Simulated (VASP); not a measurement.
# CsCdCl3 (Pmmm) in VASP: notebook

The runs below take CsCdCl3 through single point, with r2SCAN.

Everything below comes from runs of VASP 6.6.1. Logs are shortened: lines on timing, memory, paths and dates and some standing lists are left out, and cuts for length are marked.

### 1 The cell of the first run

It takes space group Pmmm (No. 47, orthorhombic). Conventional cell: a = 5.148 Å, b = 5.200 Å, c = 5.252 Å, α = 90.00°, β = 90.00°, γ = 90.00°. Within 4.8 Å of Cs (site symmetry mmm) lie 12 Cl at 3.66 to 3.70 Å and 8 Cd at 4.50 Å. Cd (site symmetry mmm) has 6 Cl at 2.57 to 2.63 Å within 3.4 Å. Within 3.4 Å of Cl (site symmetry mmm) lie 2 Cd at 2.57 Å. Within 3.5 Å of Cl (site symmetry mmm) lie 2 Cd at 2.63 Å. Cl (site symmetry mmm) has 2 Cd at 2.60 Å within 3.4 Å.

### 2 Single point, r2SCAN (strain -0.0100 x Voigt [1, -1, 0, 0, 0, 0])

POSCAR reads:

```
CsCdCl3
1.0
    5.1480000000      0.0000000000      0.0000000000
    0.0000000000      5.2520000000      0.0000000000
    0.0000000000      0.0000000000      5.2000000000
Cs Cd Cl
1 1 3
Direct
    0.0000000000      0.0000000000      0.0000000000
    0.5000000000      0.5000000000      0.5000000000
    0.0000000000      0.5000000000      0.5000000000
    0.5000000000      0.0000000000      0.5000000000
    0.5000000000      0.5000000000      0.0000000000
```

INCAR.step1 reads:

```
SYSTEM = CsCdCl3
PREC = Accurate ; ENCUT = 520
ISMEAR = 0 ; SIGMA = 0.05
LREAL = .FALSE. ; LASPH = .TRUE.
NELM = 80 ; NBANDS = 29
GGA = PE ; ALGO = Normal
EDIFF = 1E-4 ; LWAVE = .TRUE.
LCHARG = .FALSE.
```

INCAR.step2 reads:

```
SYSTEM = CsCdCl3
PREC = Accurate ; ENCUT = 520
EDIFF = 1E-7 ; ISMEAR = 0
SIGMA = 0.05 ; LREAL = .FALSE.
LASPH = .TRUE. ; NELM = 80
ALGO = Normal ; ISIF = 2
LWAVE = .FALSE. ; LCHARG = .TRUE.
METAGGA = R2SCAN ; LMIXTAU = .TRUE.
LELF = .TRUE. ; LVHAR = .TRUE.
NBANDS = 29 ; ISTART = 1
```

KPOINTS reads:

```
regular mesh
0
G
  6 6 6
  0 0 0
```

Potentials or basis: VASP PAW PBE potentials, release 64 (Cs_sv, Cd, Cl).

The run is started by

```bash
$ cat potpaw_PBE.64/Cs_sv/POTCAR potpaw_PBE.64/Cd/POTCAR potpaw_PBE.64/Cl/POTCAR > POTCAR
$ cp INCAR.step1 INCAR
$ mpirun -np 1 vasp_std > vasp.out
$ cp INCAR.step2 INCAR
$ mpirun -np 1 vasp_std > vasp.out
```

OUTCAR:

```text
SYSTEM = CsCdCl3
   PREC = Accurate
   ENCUT = 520
   EDIFF = 1E-7
   ISMEAR = 0
   LREAL = .FALSE.
   LASPH = .TRUE.
   NELM = 80
   ISIF = 2
   METAGGA = R2SCAN
   ISTART = 1

 ion  position               nearest neighbor table
   1  0.000  0.000  0.000-
   2  0.500  0.500  0.500-   3 2.57   3 2.57   5 2.60   5 2.60   4 2.63   4 2.63
   3  0.000  0.500  0.500-   2 2.57   2 2.57
   4  0.500  0.000  0.500-   2 2.63   2 2.63
   5  0.500  0.500  0.000-   2 2.60   2 2.60

  LATTYP: Found a simple orthorhombic cell.
 ALAT       =     5.1480000000
 B/A-ratio  =     1.0101010101
 C/A-ratio  =     1.0202020202

  Lattice vectors:

 A1 = (  -5.1480000000,   0.0000000000,   0.0000000000)
 A2 = (   0.0000000000,   0.0000000000,   5.2000000000)
 A3 = (   0.0000000000,   5.2520000000,   0.0000000000)

Analysis of symmetry for initial positions (statically):
=====================================================================
 Subroutine PRICEL returns:
 Original cell was already a primitive cell.

 Routine SETGRP: Setting up the symmetry group for a
 simple orthorhombic supercell.

 Subroutine GETGRP returns: Found  8 space group operations
 (whereof  8 operations were pure point group operations)
 out of a pool of  8 trial point group operations.

The static configuration has the point symmetry D_2h.

Analysis of symmetry for dynamics (positions and initial velocities):
=====================================================================
 Subroutine PRICEL returns:
 Original cell was already a primitive cell.

 Routine SETGRP: Setting up the symmetry group for a
 simple orthorhombic supercell.

 Subroutine GETGRP returns: Found  8 space group operations
 (whereof  8 operations were pure point group operations)
 out of a pool of  8 trial point group operations.

The dynamic configuration has the point symmetry D_2h.

 Subroutine INISYM returns: Found  8 space group operations
 (whereof  8 operations are pure point group operations),
 and found     1 'primitive' translations

----------------------------------------------------------------------------------------

                                     Primitive cell

  volume of cell :     140.5939

  direct lattice vectors                    reciprocal lattice vectors
     5.148000000  0.000000000  0.000000000     0.194250194  0.000000000  0.000000000
     0.000000000  5.252000000  0.000000000     0.000000000  0.190403656  0.000000000
     0.000000000  0.000000000  5.200000000     0.000000000  0.000000000  0.192307692

  length of vectors
     5.148000000  5.252000000  5.200000000     0.194250194  0.190403656  0.192307692

  position of ions in fractional coordinates (direct lattice)
     0.000000000  0.000000000  0.000000000
     0.500000000  0.500000000  0.500000000
     0.000000000  0.500000000  0.500000000
     0.500000000  0.000000000  0.500000000
     0.500000000  0.500000000  0.000000000

  ion indices of the primitive-cell ions
   primitive index   ion index
                 1           1
                 2           2
                 3           3
                 4           4
                 5           5

----------------------------------------------------------------------------------------

 KPOINTS: regular mesh

Automatic generation of k-mesh.
 Grid dimensions read from file:
 generate k-points for:    6    6    6

 Generating k-lattice:

  Cartesian coordinates                     Fractional coordinates (reciprocal lattice)
     0.032375032  0.000000000  0.000000000     0.166666667  0.000000000  0.000000000
     0.000000000  0.031733943  0.000000000     0.000000000  0.166666667  0.000000000
     0.000000000  0.000000000  0.032051282     0.000000000  0.000000000  0.166666667

  Length of vectors
     0.032375032  0.031733943  0.032051282

  Shift w.r.t. Gamma in fractional coordinates (k-lattice)
     0.000000000  0.000000000  0.000000000

 Subroutine IBZKPT returns following result:
 ===========================================

 Found     64 irreducible k-points:

 Following reciprocal coordinates:
            Coordinates               Weight
  0.000000  0.000000  0.000000      1.000000
  0.166667  0.000000  0.000000      2.000000
  0.333333  0.000000  0.000000      2.000000
  0.500000  0.000000  0.000000      1.000000
  0.000000  0.166667  0.000000      2.000000
  0.166667  0.166667  0.000000      4.000000
[... 16 lines left out ...]
  0.333333  0.166667  0.166667      8.000000
  0.500000  0.166667  0.166667      4.000000
 [... further k-points ...]
   k-points           NKPTS =     64   k-points in BZ     NKDIM =     64   number of bands    NBANDS=     29
   number of dos      NEDOS =    301   number of ions     NIONS =      5
   total plane-waves  NPLWV =  64000
   dimension x,y,z NGX =    40 NGY =   40 NGZ =   40
   dimension x,y,z NGXF=    80 NGYF=   80 NGZF=   80
   ions per type =               1   1   3
   NGX,Y,Z   is equivalent  to a cutoff of  12.92, 12.66, 12.79 a.u.
   NGXF,Y,Z  is equivalent  to a cutoff of  25.83, 25.32, 25.58 a.u.
 SYSTEM =  CsCdCl3
   PREC   = accura    normal or accurate (medium, high low for compatibility)
   ISTART =      1    job   : 0-new  1-cont  2-samecut
   ICHARG =      0    charge: 1-file 2-atom 10-const
   ISPIN  =      1    spin polarized calculation?
   LNONCOLLINEAR =      F non collinear calculations
   LSORBIT =      F    spin-orbit coupling
   LASPH  =      T    aspherical Exc in radial PAW
   ENCUT  =  520.0 eV  38.22 Ry    6.18 a.u.   9.57  9.77  9.67*2*pi/ulx,y,z
   NELM   =     80;   NELMIN=  2; NELMDL=  0     # of ELM steps
   EDIFF  = 0.1E-06   stopping-criterion for ELM
   LREAL  =      F    real-space projection
   EDIFFG = 0.1E-05   stopping-criterion for IOM
   NSW    =      0    number of steps for IOM
   IBRION =     -1    ionic relax: 0-MD 1-quasi-New 2-CG
   NFREE  =      0    steps in history (QN), initial steepest desc. (CG)
   ISIF   =      2    stress and relaxation
   ISYM   =      2    0-nonsym 1-usesym 2-fastsym
   POTIM  = 0.5000    time-step for ionic-motion
   TEBEG  =    0.0;   TEEND  =   0.0 temperature during run
   PSTRESS=    0.0 pullay stress
   NELECT =      42.0000    total number of electrons
   NUPDOWN=      -1.0000    fix difference up-down
   EMIN   =  10.00;   EMAX   =-10.00  energy-range for DOS
   EFERMI =   0.00;   METHOD = LEGACY
   ISMEAR =     0;   SIGMA  =   0.05  broadening in eV -4-tet -1-fermi 0-gaus
   EFERMI_NEDOS =   21; number of points for ismear=-14 and -15
   IALGO  =     38    algorithm
   IMIX   =      4    mixing-type and parameters
     AMIX     =   0.40;   BMIX     =  1.00
     AMIX_MAG =   1.60;   BMIX_MAG =  1.00
  volume/ion in A,a.u.               =      28.12       189.75
  Fermi-wavevector in a.u.,A,eV,Ry     =   1.094382  2.068083 16.295325  1.197673
  Thomas-Fermi vector in A             =   2.230686
   LORBIT       =      0    0 simple, 1 ext, 2 COOP (PROOUT), +10 PAW based schemes
   METAGGA = R2SCAN    functional components
   LHFCALC =     F    Hartree Fock is set to
   AEXX    =    0.0000 exact exchange contribution
   IVDW    =     0    specifies the selected vdW correction
   LEPSILON=     F    determine dielectric tensor
   LRPA    =     F    only Hartree local field effects (RPA)
 non-spin polarized calculation
 Gauss-broadening in eV      SIGMA  =   0.05
  energy-cutoff  :      520.00
  volume of cell :      140.59
 maximum number of plane-waves:      3816
 NGX is ok and might be reduce to    40
   NGX = 19   NGY = 19   NGZ = 19

 number of electron      42.0000002 magnetization

 Free energy of the ion-electron system (eV)
  ---------------------------------------------------
  ext. energy  EPLUGINS =         0.00000000
  ---------------------------------------------------
  free energy    TOTEN  =       -72.07264159 eV

  energy without entropy =      -72.07264159  energy(sigma->0) =      -72.07264159

 E-fermi :  -0.0466     XC(G=0):  -9.1776

 val. band max:       -0.2680198680   @ k =   0.5000   0.5000   0.5000
 cond. band min:       2.2182787441   @ k =   0.0000   0.0000   0.0000
 fundamental gap:      2.4862986120
 Fermi energy:        -0.0466078493

 k-point     1 :       0.0000    0.0000    0.0000
  band No.  band energies     occupation
      1     -19.7668      2.00000
      2     -14.5134      2.00000
      3     -14.0010      2.00000
      4     -13.9276      2.00000
      5      -6.9399      2.00000
      6      -6.9366      2.00000
[... 21 lines left out ...]
     28       7.7566      0.00000
     29      11.5952      0.00000

 k-point     2 :       0.1667    0.0000    0.0000
  band No.  band energies     occupation
      1     -19.7640      2.00000
      2     -14.4732      2.00000
      3     -14.0164      2.00000
      4     -13.9279      2.00000
      5      -6.9582      2.00000
      6      -6.9554      2.00000
[... 21 lines left out ...]
     28       8.0444      0.00000
     29      11.1729      0.00000

 k-point     3 :       0.3333    0.0000    0.0000
  band No.  band energies     occupation
      1     -19.7583      2.00000
      2     -14.3824      2.00000
      3     -14.0572      2.00000
      4     -13.9272      2.00000
      5      -7.2956      2.00000
      6      -6.9922      2.00000
[... 21 lines left out ...]
     28       8.7736      0.00000
     29      10.2284      0.00000

 k-point     4 :       0.5000    0.0000    0.0000
  band No.  band energies     occupation
      1     -19.7554      2.00000
      2     -14.3268      2.00000
      3     -14.0872      2.00000
      4     -13.9264      2.00000
      5      -7.4771      2.00000
      6      -7.0081      2.00000
[... 21 lines left out ...]
     28       9.2540      0.00000
     29       9.3326      0.00000

 k-point     5 :       0.0000    0.1667    0.0000
  band No.  band energies     occupation
      1     -19.7644      2.00000
      2     -14.4896      2.00000
      3     -13.9992      2.00000
      4     -13.9353      2.00000
      5      -6.9518      2.00000
      6      -6.9479      2.00000
[... 21 lines left out ...]
     28       7.9919      0.00000
     29      11.1210      0.00000
[... 510 lines left out ...]
     28       8.2281      0.00000
     29      10.7360      0.00000

 k-point    22 :       0.1667    0.1667    0.1667
  band No.  band energies     occupation
      1     -19.7594      2.00000
      2     -14.4148      2.00000
      3     -14.0151      2.00000
      4     -13.9423      2.00000
      5      -6.9765      2.00000
      6      -6.9754      2.00000
[... 21 lines left out ...]
     28       8.4925      0.00000
     29      10.3524      0.00000

 k-point    23 :       0.3333    0.1667    0.1667
  band No.  band energies     occupation
      1     -19.7544      2.00000
      2     -14.3158      2.00000
      3     -14.0546      2.00000
      4     -13.9415      2.00000
      5      -7.3260      2.00000
      6      -7.0123      2.00000
[... 21 lines left out ...]
     28       9.1460      0.00000
     29       9.8165      0.00000

 k-point    24 :       0.5000    0.1667    0.1667
  band No.  band energies     occupation
      1     -19.7519      2.00000
      2     -14.2489      2.00000
      3     -14.0913      2.00000
      4     -13.9404      2.00000
      5      -7.4962      2.00000
      6      -7.0291      2.00000
[... 21 lines left out ...]
     28       8.9925      0.00000
     29       9.5862      0.00000

 [... further k-points ...]

------------------------ aborting loop because EDIFF is reached ----------------------------------------

  FORCE on cell =-STRESS in cart. coord.  units (eV):
  Direction    XX          YY          ZZ          XY          YZ          ZX
  --------------------------------------------------------------------------------------
  -------------------------------------------------------------------------------------
  Total        1.7329784      0.8396607      1.2718048      0.0000000      0.0000000      0.0000000
  in kB       19.7486367      9.5685869     14.4932056      0.0000000      0.0000000      0.0000000
  external PRESSURE =      14.6034764 kB  Pullay stress =       0.0000000 kB

 VOLUME and BASIS-vectors are now :
 -----------------------------------------------------------------------------
  energy-cutoff  :      520.00
  volume of cell :      140.59
      direct lattice vectors                 reciprocal lattice vectors
     5.148000000  0.000000000  0.000000000     0.194250194  0.000000000  0.000000000
     0.000000000  5.252000000  0.000000000     0.000000000  0.190403656  0.000000000
     0.000000000  0.000000000  5.200000000     0.000000000  0.000000000  0.192307692

 POSITION                                       TOTAL-FORCE (eV/Angst)
 -----------------------------------------------------------------------------------
      0.00000      0.00000      0.00000         0.000000      0.000000      0.000000
      2.57400      2.62600      2.60000         0.000000      0.000000      0.000000
      0.00000      2.62600      2.60000         0.000000      0.000000      0.000000
      2.57400      0.00000      2.60000         0.000000      0.000000      0.000000
      2.57400      2.62600      0.00000         0.000000      0.000000      0.000000
 -----------------------------------------------------------------------------------
    total drift:                                0.000000      0.000000     -0.000000

  FREE ENERGIE OF THE ION-ELECTRON SYSTEM (eV)
  ---------------------------------------------------
  free  energy   TOTEN  =       -72.0726415856 eV

  energy  without entropy=      -72.0726415856  energy(sigma->0) =      -72.07264159
```

Wall time 16 min (1 thread of AMD EPYC 7R13, shared host); peak memory 0.43 GiB.

Results:

| Quantity | Value |
| --- | --- |
| Free energy | -72.0726 eV |
| Pressure | 1.5 GPa |
| Band gap on the k mesh | 2.49 eV (least direct gap 3.12 eV) |

Caveat: the cell differs from its parent crystal (strain -0.0100 x Voigt [1, -1, 0, 0, 0, 0]); the PAW data sets were made with another functional, which shifts forces and pressure a little; spin-orbit coupling is left out, which moves the levels of the heavy elements.

### 3 Single point, r2SCAN (strain +0.0050 x Voigt [1, -1, 0, 0, 0, 0])

Edit POSCAR of step 2 so:

```diff
@@ -2,4 +2,4 @@
 1.0
-    5.1480000000      0.0000000000      0.0000000000
-    0.0000000000      5.2520000000      0.0000000000
+    5.2260000000      0.0000000000      0.0000000000
+    0.0000000000      5.1740000000      0.0000000000
     0.0000000000      0.0000000000      5.2000000000
```

INCAR.step1 reads:

```
SYSTEM = CsCdCl3
ALGO = Normal
EDIFF = 1E-4
ENCUT = 520
GGA = PE
ISMEAR = 0
LASPH = .True.
LCHARG = .False.
LREAL = .False.
LWAVE = .True.
NBANDS = 29
NELM = 80
PREC = Accurate
SIGMA = 0.05
```

INCAR.step2 reads:

```
SYSTEM = CsCdCl3
ALGO = Normal
EDIFF = 1E-6
ENCUT = 520
ISIF = 2
ISMEAR = 0
ISTART = 1
LASPH = .True.
LCHARG = .False.
LMIXTAU = .True.
LREAL = .False.
LWAVE = .False.
METAGGA = R2SCAN
NBANDS = 29
NELM = 80
PREC = Accurate
SIGMA = 0.05
```

KPOINTS reads:

```
k-points
0
Gamma
  6 6 6
  0 0 0
```

Potentials or basis: VASP PAW PBE potentials, release 64 (Cs_sv, Cd, Cl).

The run is started by

```bash
$ cat potpaw_PBE.64/Cs_sv/POTCAR potpaw_PBE.64/Cd/POTCAR potpaw_PBE.64/Cl/POTCAR > POTCAR
$ cp INCAR.step1 INCAR
$ mpirun -np 1 vasp_std > vasp.out
$ cp INCAR.step2 INCAR
$ mpirun -np 1 vasp_std > vasp.out
```

Run time: 16 min. Hardware: 1 thread of AMD EPYC 7R13, shared host; peak memory 0.43 GiB.

It converged, with:

| Item | Value |
| --- | --- |
| Free energy | -72.0761 eV |
| Pressure | 1.4 GPa |
| Band gap on the k mesh | 2.50 eV (least direct gap 3.12 eV) |

Stress tensor (GPa, compression positive):
```
1.19 0.00 0.00
0.00 1.70 0.00
0.00 0.00 1.44
```

Levels at points of the mesh, in eV from the valence-band top:
```csv
k point,band 17,band 18,band 19,band 20,band 21,band 22,band 23,band 24,band 25,band 26
"(0.00, 0.00, 0.00)",-0.95,-0.94,-0.62,-0.62,-0.62,2.50,6.67,6.68,6.71,7.97
"(0.50, 0.00, 0.00)",-1.16,-0.93,-0.93,-0.88,-0.88,5.03,7.87,7.96,8.60,8.94
"(0.00, 0.50, 0.00)",-1.15,-0.97,-0.97,-0.88,-0.88,5.14,7.90,8.05,8.57,8.98
"(0.50, 0.50, 0.00)",-1.13,-1.09,-1.09,-0.34,-0.03,6.95,8.04,8.14,8.55,8.88
"(0.00, 0.00, 0.50)",-1.15,-0.95,-0.95,-0.88,-0.88,5.09,7.88,8.01,8.58,8.96
"(0.50, 0.00, 0.50)",-1.13,-1.12,-1.12,-0.34,-0.04,6.91,8.06,8.11,8.54,8.84
"(0.00, 0.50, 0.50)",-1.15,-1.07,-1.07,-0.33,-0.01,6.99,8.07,8.13,8.57,8.91
"(0.50, 0.50, 0.50)",-0.32,-0.32,-0.31,-0.04,0.00,6.60,6.63,6.66,8.39,8.89
```

Caveat: the cell differs from its parent crystal (strain +0.0050 x Voigt [1, -1, 0, 0, 0, 0]); the PAW data sets were made with another functional, which shifts forces and pressure a little; spin-orbit coupling is left out, which moves the levels of the heavy elements.
